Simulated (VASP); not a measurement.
# Relaxed cell of SnAs: a test of cutoff and mesh, part 2 of 2

Aim: test the relaxed volume of SnAs against cutoff and mesh. The starting structure is a computed structure from the Materials Project. The first relaxation on each setting starts from this cell expanded by 3 % in volume.

VASP 6.6.1.

Results so far: reference 23.35 Å³ an atom; a cutoff of 240 eV 23.19 Å³ an atom; an 8×8×8 mesh 23.38 Å³ an atom.

### 5. Relaxation with a cutoff of 600 eV

Level of this step: PBEsol; plane waves and PAW (Sn_d, As) (VASP).

Against step 2 the input has ENCUT = 600. This run starts from the cell of an earlier relaxation, which isn't shown; the restart sets up the plane waves anew.

INCAR reads:

```
SYSTEM = SnAs
PREC = Accurate
ENCUT = 600
EDIFF = 1E-06
NELM = 100
ISMEAR = 1
SIGMA = 0.15
LREAL = .FALSE.
ALGO = Normal
GGA = PS
NBANDS = 15
LORBIT = 11
LWAVE = .FALSE.
LCHARG = .FALSE.
KPAR = 4
IBRION = 2
NSW = 50
ISIF = 3
EDIFFG = -0.004
```

POSCAR reads:

```
SnAs
1.0
    0.0000000000      2.8581842180      2.8581842180
    2.8581842180      0.0000000000      2.8581842180
    2.8581842180      2.8581842180      0.0000000000
Sn As
1 1
Direct
    0.5000000000      0.5000000000      0.5000000000
    0.0000000000      0.0000000000      0.0000000000
```

KPOINTS reads:

```
Automatic mesh
0
Gamma
14 14 14
0 0 0
```

The projector-augmented-wave data sets are Sn_d and As (PBE family, release 64).

Run with:

```console
$ mpirun -np 4 vasp_std
```

The program printed:

```text
[... set-up lines as in an earlier step ...]
 entering main loop
       N       E                     dE             d eps       ncg     rms          rms(c)
DAV:   1     0.113486576977E+03    0.11349E+03   -0.10441E+04  3162   0.177E+03
DAV:   2    -0.586270908283E+00   -0.11407E+03   -0.11094E+03  3309   0.393E+02
DAV:   3    -0.946577569825E+01   -0.88795E+01   -0.87989E+01  3974   0.869E+01
DAV:   4    -0.965346605612E+01   -0.18769E+00   -0.18763E+00  3645   0.139E+01
[...]
DAV:  10    -0.954799414417E+01    0.13740E-06   -0.26238E-05  3691   0.371E-02    0.321E-02
DAV:  11    -0.954799191532E+01    0.22289E-05   -0.86954E-06  4680   0.306E-02    0.420E-03
DAV:  12    -0.954799164309E+01    0.27222E-06   -0.84032E-07  2169   0.957E-03
   1 F= -.95479916E+01 E0= -.95484019E+01  d E =-.954799E+01
[...]
N       E                     dE             d eps       ncg     rms          rms(c)
DAV:   1    -0.954806222542E+01   -0.70310E-04   -0.15473E-03  3960   0.669E-01    0.470E-02
DAV:   2    -0.954800326834E+01    0.58957E-04   -0.95777E-05  3953   0.181E-01    0.211E-02
DAV:   3    -0.954798921407E+01    0.14054E-04   -0.40051E-05  4034   0.108E-01    0.272E-03
DAV:   4    -0.954798928111E+01   -0.67042E-07   -0.13960E-06  2248   0.140E-02
   2 F= -.95479893E+01 E0= -.95483975E+01  d E =0.236198E-05
 trial-energy change:    0.000002  1 .order    0.000002   -0.000006    0.000011
 step:   0.3636(harm=  0.3636)  dis= 0.00000  next Energy=    -9.547993 (dE=-0.118E-05)
[...]
N       E                     dE             d eps       ncg     rms          rms(c)
DAV:   1    -0.954802316133E+01   -0.33947E-04   -0.64428E-04  3939   0.434E-01    0.304E-02
DAV:   2    -0.954799901427E+01    0.24147E-04   -0.40206E-05  3925   0.117E-01    0.137E-02
DAV:   3    -0.954799274364E+01    0.62706E-05   -0.16927E-05  3908   0.698E-02    0.194E-03
DAV:   4    -0.954799231452E+01    0.42911E-06   -0.55332E-07  1777   0.895E-03
   3 F= -.95479923E+01 E0= -.95484017E+01  d E =-.671431E-06
[...]
reached required accuracy - stopping structural energy minimisation
```

The job ended after 67 s (4 MPI ranks of AMD EPYC 7R43, shared host; peak memory 0.89 GiB).

Parts of OUTCAR (step 5):

```text
  Total       -0.0014992     -0.0014992     -0.0014992      0.0000000      0.0000000      0.0000000
  in kB       -0.0514502     -0.0514502     -0.0514502      0.0000000      0.0000000      0.0000000
  external PRESSURE =      -0.0514502 kB  Pullay stress =       0.0000000 kB

 POSITION                                       TOTAL-FORCE (eV/Angst)
 -----------------------------------------------------------------------------------
      2.85795      2.85795      2.85795         0.000000      0.000000     -0.000000
      0.00000      0.00000      0.00000        -0.000000     -0.000000      0.000000
 -----------------------------------------------------------------------------------
    total drift:                               -0.000000     -0.000000      0.000000

  FREE ENERGIE OF THE ION-ELECTRON SYSTEM (eV)
  ---------------------------------------------------
  free  energy   TOTEN  =        -9.5479923145 eV

  energy  without entropy=       -9.5492206131  energy(sigma->0) =       -9.54840175

[... 2 parts as in an earlier step ...]

[... 2 further parts left out ...]
[key lines of the parts left out:]
E-fermi :   6.9223
```

With a cutoff of 600 eV the cell ends at 23.343 Å³ an atom, -0.01 % from the reference.

### 6. Relaxation with a 20×20×20 mesh

Against step 2 the input has a 20×20×20 mesh. This run starts from the cell of an earlier relaxation, which isn't shown; the restart sets up the plane waves anew.

Changes to INCAR since step 5:

```diff
@@ -2,3 +2,3 @@
 PREC = Accurate
-ENCUT = 600
+ENCUT = 450
 EDIFF = 1E-06
```

POSCAR reads:

```
SnAs
1.0
    0.0000000000      2.8582662897      2.8582662897
    2.8582662897      0.0000000000      2.8582662897
    2.8582662897      2.8582662897      0.0000000000
Sn As
1 1
Direct
    0.5000000000      0.5000000000      0.5000000000
    0.0000000000      0.0000000000      0.0000000000
```

KPOINTS reads:

```
Automatic mesh
0
Gamma
20 20 20
0 0 0
```

Run with:

```console
$ mpirun -np 4 vasp_std
```

The program printed:

```text
[... set-up lines as in an earlier step ...]
 entering main loop
       N       E                     dE             d eps       ncg     rms          rms(c)
DAV:   1     0.101383666359E+03    0.10138E+03   -0.89514E+03  7814   0.148E+03
DAV:   2    -0.189307145913E+01   -0.10328E+03   -0.10066E+03  8268   0.340E+02
DAV:   3    -0.949523244678E+01   -0.76022E+01   -0.75360E+01  9843   0.800E+01
DAV:   4    -0.965092733225E+01   -0.15569E+00   -0.15566E+00  8695   0.127E+01
[...]
DAV:  10    -0.954331977961E+01   -0.64641E-07   -0.27267E-05  9049   0.373E-02    0.320E-02
DAV:  11    -0.954331762432E+01    0.21553E-05   -0.85975E-06 11584   0.300E-02    0.468E-03
DAV:  12    -0.954331729724E+01    0.32708E-06   -0.83959E-07  5319   0.964E-03
   1 F= -.95433173E+01 E0= -.95434685E+01  d E =-.954332E+01
[...]
reached required accuracy - stopping structural energy minimisation
```

Wall time 70 s (4 MPI ranks); peak memory 1 GiB; 4.6 min of CPU time.

OUTCAR, selected parts (step 6):

```text
  Total       -0.0047636     -0.0047636     -0.0047636     -0.0000000     -0.0000000     -0.0000000
  in kB       -0.1634204     -0.1634204     -0.1634204     -0.0000000     -0.0000000     -0.0000000
  external PRESSURE =      -0.1634204 kB  Pullay stress =       0.0000000 kB

 POSITION                                       TOTAL-FORCE (eV/Angst)
 -----------------------------------------------------------------------------------
      2.85827      2.85827      2.85827        -0.000000      0.000000      0.000000
      0.00000      0.00000      0.00000         0.000000      0.000000     -0.000000
 -----------------------------------------------------------------------------------
    total drift:                                0.000000      0.000000      0.000000

  FREE ENERGIE OF THE ION-ELECTRON SYSTEM (eV)
  ---------------------------------------------------
  free  energy   TOTEN  =        -9.5433172972 eV

  energy  without entropy=       -9.5437710386  energy(sigma->0) =       -9.54346854

[... 1 part as in an earlier step ...]

[... 3 further parts left out ...]
[key lines of the parts left out:]
E-fermi :   6.9825
```

With a 20×20×20 mesh the cell ends at 23.351 Å³ an atom, +0.03 % from the reference.

### 7. All runs side by side

| run | volume (Å³/atom) | change (%) | pressure left (GPa) | core minutes |
| --- | --- | --- | --- | --- |
| reference | 23.345 | - | -0.02 | 6.8 |
| a cutoff of 240 eV | 23.188 | -0.67 | 0.0 | 4.47 |
| an 8×8×8 mesh | 23.38 | 0.15 | -0.02 | 2.49 |
| a cutoff of 600 eV | 23.343 | -0.01 | -0.01 | 14.1 |
| a 20×20×20 mesh | 23.351 | 0.03 | -0.02 | 15.3 |

Core minutes are wall time times ranks, summed over the relaxations behind a row (those for a bulk modulus apart), on shared hosts.

### 8. Summary of results

```yaml
volume_of_the_reference: 23.35 Å³/atom
volume_against_the_reference_a_cutoff_of_240_ev: -0.67 %
volume_against_the_reference_an_8x8x8_mesh: +0.15 %
volume_against_the_reference_a_cutoff_of_600_ev: -0.01 %
volume_against_the_reference_a_20x20x20_mesh: +0.03 %
```

In words: The volume moves most with a cutoff of 240 eV: -0.67 % against the reference (450 eV, 14×14×14 mesh). On finer settings it changes by -0.01 % with a cutoff of 600 eV and +0.03 % with a 20×20×20 mesh. A cell that shrinks at the lower cutoff is the usual mark of Pulay stress, the error that a plane-wave basis makes when it is kept while the volume changes. Further runs on this material are not shown.

[Lines on the potential files, build, host, timing and source positions are cut from VASP's logs without a mark.]

[Logs are printed without paths, hosts, clocks, repeated set-up lines and the standing remarks that a program may print on its own settings, such as how far it seeks lower states.]

[Hosts, paths, dates, database ids (printed as entryN), source tags and the programs' standing remarks are cut or masked in the printed files.]
